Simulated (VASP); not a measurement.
# Rb3TiF7 (P4/mbm) in VASP: electric field gradients with r2SCAN

Aim: the electric field gradients of Rb3TiF7 with r2SCAN.

Everything below comes from runs of VASP 6.6.1. Logs are shortened: lines on timing, memory, paths and dates and some standing lists are left out, and cuts for length are marked.

## (1) The cell of the first run

It takes space group P4/mbm (No. 127, tetragonal). Conventional cell: a = 8.060 Å, b = 8.060 Å, c = 5.936 Å, α = 90.00°, β = 90.00°, γ = 90.00°. Within 3.7 Å of Rb (site symmetry m2m) lie 10 F at 2.77 to 2.99 Å and 2 Ti at 3.67 Å. Within 4.2 Å of Rb (site symmetry 4/m) lie 14 F at 2.97 to 3.51 Å and 4 Ti at 4.03 Å and 8 Rb at 4.17 Å. Ti (site symmetry mmm) has 6 F at 1.87 to 1.88 Å within 2.5 Å. F (site symmetry m) has 1 Ti at 1.87 Å and 5 F at 2.60 to 2.86 Å and 3 Rb at 2.77 to 2.99 Å within 3.0 Å. F (site symmetry 4/m) has 6 Rb at 2.93 to 2.97 Å and 8 F at 3.62 Å within 3.9 Å. Within 2.5 Å of F (site symmetry m2m) lie 1 Ti at 1.88 Å.

## (2) Electric field gradients, r2SCAN

POSCAR

```
Rb3TiF7
1.0
    8.0600471500      0.0000000000      0.0000000000
    0.0000000000      8.0600471500      0.0000000000
    0.0000000000      0.0000000000      5.9362068000
Rb Ti F
6 2 14
Direct
    0.1892103400      0.6892103400      0.5000000000
    0.6892103400      0.8107896600      0.5000000000
    0.3107896600      0.1892103400      0.5000000000
    0.8107896600      0.3107896600      0.5000000000
    0.5000000000      0.5000000000      0.0000000000
    0.0000000000      0.0000000000      0.0000000000
    0.0000000000      0.5000000000      0.0000000000
    0.5000000000      0.0000000000      0.0000000000
    0.3860225700      0.8860225700      0.7722964500
    0.6139774300      0.1139774300      0.7722964500
    0.1139774300      0.3860225700      0.7722964500
    0.8860225700      0.6139774300      0.7722964500
    0.3860225700      0.8860225700      0.2277035500
    0.8860225700      0.6139774300      0.2277035500
    0.1139774300      0.3860225700      0.2277035500
    0.6139774300      0.1139774300      0.2277035500
    0.0000000000      0.0000000000      0.5000000000
    0.5000000000      0.5000000000      0.5000000000
    0.8354814400      0.3354814400      0.0000000000
    0.3354814400      0.1645185600      0.0000000000
    0.6645185600      0.8354814400      0.0000000000
    0.1645185600      0.6645185600      0.0000000000
```

INCAR.step1

```
PREC = Accurate ; ENCUT = 910
ISMEAR = -1 ; SIGMA = 0.02
LREAL = Auto ; LASPH = True
NELM = 120 ; NBANDS = 105
GGA = PE ; ALGO = Normal
EDIFF = 1E-5 ; LWAVE = True
LCHARG = False ; GGA_COMPAT = False
```

INCAR.step2

```
PREC = Accurate ; ENCUT = 910
EDIFF = 1E-7 ; ISMEAR = -1
SIGMA = 0.02 ; LREAL = Auto
LASPH = True ; NELM = 120
ALGO = Normal ; ISIF = 2
LWAVE = False ; LCHARG = False
METAGGA = R2SCAN ; LMIXTAU = True
LEFG = True ; NBANDS = 105
ISTART = 1 ; GGA_COMPAT = False
```

KPOINTS

```
Automatic mesh
0
Gamma
  3 3 4
```

Potentials or basis: VASP PAW PBE potentials, release 64 (Rb_sv, Ti_sv, F_h).

Command:

```console
cat potpaw_PBE.64/Rb_sv/POTCAR potpaw_PBE.64/Ti_sv/POTCAR potpaw_PBE.64/F_h/POTCAR > POTCAR
cp INCAR.step1 INCAR
mpirun -np 1 vasp_std > vasp.out
cp INCAR.step2 INCAR
mpirun -np 1 vasp_std > vasp.out
```

OUTCAR:

```text
PREC = Accurate
   ENCUT = 910
   EDIFF = 1E-7
   ISMEAR = -1
   LREAL = Auto
   LASPH = True
   NELM = 120
   ISIF = 2
   METAGGA = R2SCAN
   ISTART = 1

 ion  position               nearest neighbor table
   1  0.189  0.689  0.500-   9 2.77  13 2.77  17 2.93  18 2.93  22 2.98  22 2.98  12 2.99  11 2.99
                            14 2.99  15 2.99   7 3.67   7 3.67   2 4.15   3 4.15   3 4.15   2 4.15
   2  0.689  0.811  0.500-  12 2.77  14 2.77  17 2.93  18 2.93  21 2.98  21 2.98   9 2.99  13 2.99
                            10 2.99  16 2.99   8 3.67   8 3.67   1 4.15   4 4.15   4 4.15   1 4.15
   3  0.311  0.189  0.500-  11 2.77  15 2.77  17 2.93  18 2.93  20 2.98  20 2.98   9 2.99  13 2.99
                            10 2.99  16 2.99   8 3.67   8 3.67   1 4.15   4 4.15   1 4.15   4 4.15
   4  0.811  0.311  0.500-  10 2.77  16 2.77  17 2.93  18 2.93  19 2.98  19 2.98  12 2.99  14 2.99
                            15 2.99  11 2.99   7 3.67   7 3.67   2 4.15   3 4.15   2 4.15   3 4.15
   5  0.500  0.500  0.000-  18 2.97  18 2.97  20 3.01  21 3.01  22 3.01  19 3.01  15 3.51  16 3.51
                             9 3.51  10 3.51  11 3.51  12 3.51  13 3.51  14 3.51   7 4.03   8 4.03
   6  0.000  0.000  0.000-  17 2.97  17 2.97  20 3.01  21 3.01  22 3.01  19 3.01  15 3.51  16 3.51
                             9 3.51  10 3.51  11 3.51  12 3.51  13 3.51  14 3.51   7 4.03   8 4.03
   7  0.000  0.500  0.000-  11 1.87  12 1.87  14 1.87  15 1.87  19 1.88  22 1.88   1 3.67   4 3.67
                             1 3.67   4 3.67   5 4.03   6 4.03   6 4.03   5 4.03
   8  0.500  0.000  0.000-   9 1.87  10 1.87  13 1.87  16 1.87  20 1.88  21 1.88   2 3.67   3 3.67
                             2 3.67   3 3.67   5 4.03   6 4.03   5 4.03   6 4.03
   9  0.386  0.886  0.772-   8 1.87   1 2.77   3 2.99   2 2.99   6 3.51   5 3.51
  10  0.614  0.114  0.772-   8 1.87   4 2.77   2 2.99   3 2.99   6 3.51   5 3.51
  11  0.114  0.386  0.772-   7 1.87   3 2.77   4 2.99   1 2.99   6 3.51   5 3.51
  12  0.886  0.614  0.772-   7 1.87   2 2.77   4 2.99   1 2.99   6 3.51   5 3.51
  13  0.386  0.886  0.228-   8 1.87   1 2.77   3 2.99   2 2.99   6 3.51   5 3.51
  14  0.886  0.614  0.228-   7 1.87   2 2.77   4 2.99   1 2.99   6 3.51   5 3.51
  15  0.114  0.386  0.228-   7 1.87   3 2.77   4 2.99   1 2.99   6 3.51   5 3.51
  16  0.614  0.114  0.228-   8 1.87   4 2.77   2 2.99   3 2.99   6 3.51   5 3.51
  17  0.000  0.000  0.500-   1 2.93   2 2.93   3 2.93   4 2.93   6 2.97   6 2.97
  18  0.500  0.500  0.500-   1 2.93   2 2.93   3 2.93   4 2.93   5 2.97   5 2.97
  19  0.835  0.335  0.000-   7 1.88   4 2.98   4 2.98   5 3.01   6 3.01
  20  0.335  0.165  0.000-   8 1.88   3 2.98   3 2.98   5 3.01   6 3.01
  21  0.665  0.835  0.000-   8 1.88   2 2.98   2 2.98   5 3.01   6 3.01
  22  0.165  0.665  0.000-   7 1.88   1 2.98   1 2.98   5 3.01   6 3.01

  LATTYP: Found a simple tetragonal cell.
 ALAT       =     8.0600471500
 C/A-ratio  =     0.7364977759

  Lattice vectors:

 A1 = (   8.0600471500,   0.0000000000,   0.0000000000)
 A2 = (   0.0000000000,   8.0600471500,   0.0000000000)
 A3 = (   0.0000000000,   0.0000000000,   5.9362068000)

Analysis of symmetry for initial positions (statically):
=====================================================================
 Subroutine PRICEL returns:
 Original cell was already a primitive cell.

 Routine SETGRP: Setting up the symmetry group for a
 simple tetragonal supercell.

 Subroutine GETGRP returns: Found 16 space group operations
 (whereof  8 operations were pure point group operations)
 out of a pool of 16 trial point group operations.

The static configuration has the point symmetry C_4h.
 The point group associated with its full space group is D_4h.

Analysis of symmetry for dynamics (positions and initial velocities):
=====================================================================
 Subroutine PRICEL returns:
 Original cell was already a primitive cell.

 Routine SETGRP: Setting up the symmetry group for a
 simple tetragonal supercell.

 Subroutine GETGRP returns: Found 16 space group operations
 (whereof  8 operations were pure point group operations)
 out of a pool of 16 trial point group operations.

The dynamic configuration has the point symmetry C_4h.
 The point group associated with its full space group is D_4h.

 Subroutine INISYM returns: Found 16 space group operations
 (whereof  8 operations are pure point group operations),
 and found     1 'primitive' translations

----------------------------------------------------------------------------------------

                                     Primitive cell

  volume of cell :     385.6419
[... 132 lines left out ...]
     AMIX     =   0.40;   BMIX     =  1.00
     AMIX_MAG =   1.60;   BMIX_MAG =  1.00
  volume/ion in A,a.u.               =      17.53       118.29
  Fermi-wavevector in a.u.,A,eV,Ry     =   1.260427  2.381861 21.615248  1.588676
  Thomas-Fermi vector in A             =   2.393937
   LORBIT       =      0    0 simple, 1 ext, 2 COOP (PROOUT), +10 PAW based schemes
   METAGGA = R2SCAN    functional components
   LHFCALC =     F    Hartree Fock is set to
   AEXX    =    0.0000 exact exchange contribution
   IVDW    =     0    specifies the selected vdW correction
   LEPSILON=     F    determine dielectric tensor
   LRPA    =     F    only Hartree local field effects (RPA)
 non-spin polarized calculation
  energy-cutoff  :      910.00
  volume of cell :      385.64
 maximum number of plane-waves:     24048
 NGX is ok and might be reduce to    80
   NGX = 39   NGY = 39   NGZ = 29

 number of electron     176.0000004 magnetization

 Free energy of the ion-electron system (eV)
  ---------------------------------------------------
  ext. energy  EPLUGINS =         0.00000000
  ---------------------------------------------------
  free energy    TOTEN  =      -227.95753264 eV

  energy without entropy =     -227.95753264  energy(sigma->0) =     -227.95753264

 E-fermi :  -0.6575     XC(G=0):  -9.2799

 val. band max:       -1.2163656334   @ k =   0.0000   0.0000   0.0000
 cond. band min:       2.4252043454   @ k =   0.0000   0.0000   0.0000
 fundamental gap:      3.6415699788
 Fermi energy:        -0.6574536309

 k-point     1 :       0.0000    0.0000    0.0000
  band No.  band energies     occupation
      1     -60.4123      2.00000
      2     -60.4123      2.00000
      3     -35.7161      2.00000
      4     -35.7160      2.00000
      5     -35.7126      2.00000
      6     -35.7126      2.00000
[... 916 lines left out ...]
     99       7.3947      0.00000
    100       7.6063      0.00000
 [bands above 100 left out]

------------------------ aborting loop because EDIFF is reached ----------------------------------------

  FORCE on cell =-STRESS in cart. coord.  units (eV):
  Direction    XX          YY          ZZ          XY          YZ          ZX
  --------------------------------------------------------------------------------------
  -------------------------------------------------------------------------------------
  Total       -0.6275162     -0.6275162     -0.5130795      0.0000000      0.0000000     -0.0000000
  in kB       -2.6070619     -2.6070619     -2.1316262      0.0000000      0.0000000     -0.0000000
  external PRESSURE =      -2.4485833 kB  Pullay stress =       0.0000000 kB

 VOLUME and BASIS-vectors are now :
 -----------------------------------------------------------------------------
  energy-cutoff  :      910.00
  volume of cell :      385.64
      direct lattice vectors                 reciprocal lattice vectors
     8.060047150  0.000000000  0.000000000     0.124068753  0.000000000  0.000000000
     0.000000000  8.060047150  0.000000000     0.000000000  0.124068753  0.000000000
     0.000000000  0.000000000  5.936206800     0.000000000  0.000000000  0.168457743

 POSITION                                       TOTAL-FORCE (eV/Angst)
 -----------------------------------------------------------------------------------
      1.52504      5.55507      2.96810         0.002164      0.002164     -0.000000
      5.55507      6.53500      2.96810         0.002164     -0.002164     -0.000000
      2.50498      1.52504      2.96810        -0.002164      0.002164     -0.000000
      6.53500      2.50498      2.96810        -0.002164     -0.002164     -0.000000
      4.03002      4.03002      0.00000         0.000000      0.000000     -0.000000
      0.00000      0.00000      0.00000         0.000000      0.000000     -0.000000
[... 14 lines left out ...]
      5.35605      6.73402      0.00000        -0.037445      0.037445     -0.000000
      1.32603      5.35605      0.00000        -0.037445     -0.037445     -0.000000
 -----------------------------------------------------------------------------------
    total drift:                               -0.000000      0.000000      0.000000

  FREE ENERGIE OF THE ION-ELECTRON SYSTEM (eV)
  ---------------------------------------------------
  free  energy   TOTEN  =      -227.9575326359 eV

  energy  without entropy=     -227.9575326359  energy(sigma->0) =     -227.95753264

 Electric field gradients (V/A^2)
---------------------------------------------------------------------
 ion       V_xx      V_yy      V_zz      V_xy      V_xz      V_yz
---------------------------------------------------------------------
   1      -3.980    -3.980     7.959    -1.550    -0.000     0.000
   2      -3.980    -3.980     7.959     1.550    -0.000     0.000
   3      -3.980    -3.980     7.959     1.550     0.000     0.000
   4      -3.980    -3.980     7.959    -1.550     0.000     0.000
   5      11.547    11.547   -23.093     0.000    -0.000    -0.000
   6      11.547    11.547   -23.093     0.000    -0.000    -0.000
[... 14 lines left out ...]
  21      10.530    10.530   -21.060   -25.449    -0.000     0.000
  22      10.530    10.530   -21.060    25.449    -0.000     0.000
---------------------------------------------------------------------

 Electric field gradients after diagonalization (V/A^2)
 (convention: |V_zz| > |V_xx| > |V_yy|)
----------------------------------------------------------------------
 ion       V_xx      V_yy      V_zz     asymmetry (V_yy - V_xx)/ V_zz
----------------------------------------------------------------------
   1      -5.530    -2.430     7.959       0.389
   2      -5.530    -2.430     7.959       0.389
   3      -5.530    -2.430     7.959       0.389
   4      -5.530    -2.430     7.959       0.389
   5      11.547    11.547   -23.093       0.000
   6      11.547    11.547   -23.093       0.000
[... 14 lines left out ...]
  21     -21.060   -14.919    35.979       0.171
  22     -21.060   -14.919    35.979       0.171
----------------------------------------------------------------------

           NMR quadrupolar parameters

 Cq : quadrupolar parameter    Cq=e*Q*V_zz/h
 eta: asymmetry parameters     (V_yy - V_xx)/ V_zz
 Q  : nuclear electric quadrupole moment in mb (millibarn)
----------------------------------------------------------------------
 ion       Cq(MHz)       eta       Q (mb)
----------------------------------------------------------------------
   1       0.019       0.389       1.000
   2       0.019       0.389       1.000
   3       0.019       0.389       1.000
   4       0.019       0.389       1.000
   5      -0.056       0.000       1.000
   6      -0.056       0.000       1.000
[... 14 lines left out ...]
  21       0.087       0.171       1.000
  22       0.087       0.171       1.000
----------------------------------------------------------------------
```

Wall time 78 min (1 thread of Intel Xeon Platinum 8259CL at 2.50GHz (Skylake/Cascade Lake), shared host); peak memory 1.2 GiB.

What came out:

```yaml
Free_energy: -227.9575 eV
Pressure: -0.2 GPa
Largest_force: 0.053 eV/Å
Band_gap_on_the_k_mesh: 3.64 eV
Largest_electric_field_gradient_by_atom: Rb +8.0, -23.1 (each value once); Ti +8.5; F +43.5, +5.1, +36.0 (each value once) V/Å²
```

Forces in eV/Å, atoms in the order of the input:
```
Rb   0.002  0.002  0.000
Rb   0.002 -0.002  0.000
Rb  -0.002  0.002  0.000
Rb  -0.002 -0.002  0.000
Rb   0.000  0.000  0.000
Rb   0.000  0.000  0.000
Ti   0.000  0.000  0.000
Ti   0.000  0.000  0.000
F    0.002  0.002  0.024
F   -0.002 -0.002  0.024
F   -0.002  0.002  0.024
F    0.002 -0.002  0.024
F    0.002  0.002 -0.024
F    0.002 -0.002 -0.024
F   -0.002  0.002 -0.024
F   -0.002 -0.002 -0.024
F    0.000  0.000  0.000
F    0.000  0.000  0.000
F    0.037  0.037  0.000
F    0.037 -0.037  0.000
F   -0.037  0.037  0.000
F   -0.037 -0.037  0.000
```

Levels at points of the mesh, in eV from the valence-band top:
```csv
k point,band 85,band 86,band 87,band 88,band 89,band 90,band 91,band 92
"(0.00, 0.00, 0.00)",-0.06,-0.04,0.00,0.00,3.64,3.66,3.66,3.67
"(0.00, 0.00, 0.50)",-0.30,-0.30,-0.01,-0.01,3.65,3.68,3.68,3.68
```

Electric field gradients, principal values (V/Å²):
```tsv
atom	least	middle	greatest (by size)
1 Rb	-2.430	-5.530	7.959
2 Rb	-2.430	-5.530	7.959
3 Rb	-2.430	-5.530	7.959
4 Rb	-2.430	-5.530	7.959
5 Rb	11.547	11.547	-23.093
6 Rb	11.547	11.547	-23.093
7 Ti	-0.513	-7.970	8.483
8 Ti	-0.513	-7.970	8.483
9 F	-16.453	-27.095	43.548
10 F	-16.453	-27.095	43.548
11 F	-16.453	-27.095	43.548
12 F	-16.453	-27.095	43.548
13 F	-16.453	-27.095	43.548
14 F	-16.453	-27.095	43.548
15 F	-16.453	-27.095	43.548
16 F	-16.453	-27.095	43.548
17 F	-2.546	-2.546	5.091
18 F	-2.546	-2.546	5.091
19 F	-14.919	-21.060	35.979
20 F	-14.919	-21.060	35.979
21 F	-14.919	-21.060	35.979
22 F	-14.919	-21.060	35.979
```

Caveat: without QUAD_EFG the Cq values of the log hold for a quadrupole moment of 1 mb, not for the nuclei; the PAW data sets were made with another functional, which shifts forces and pressure a little.
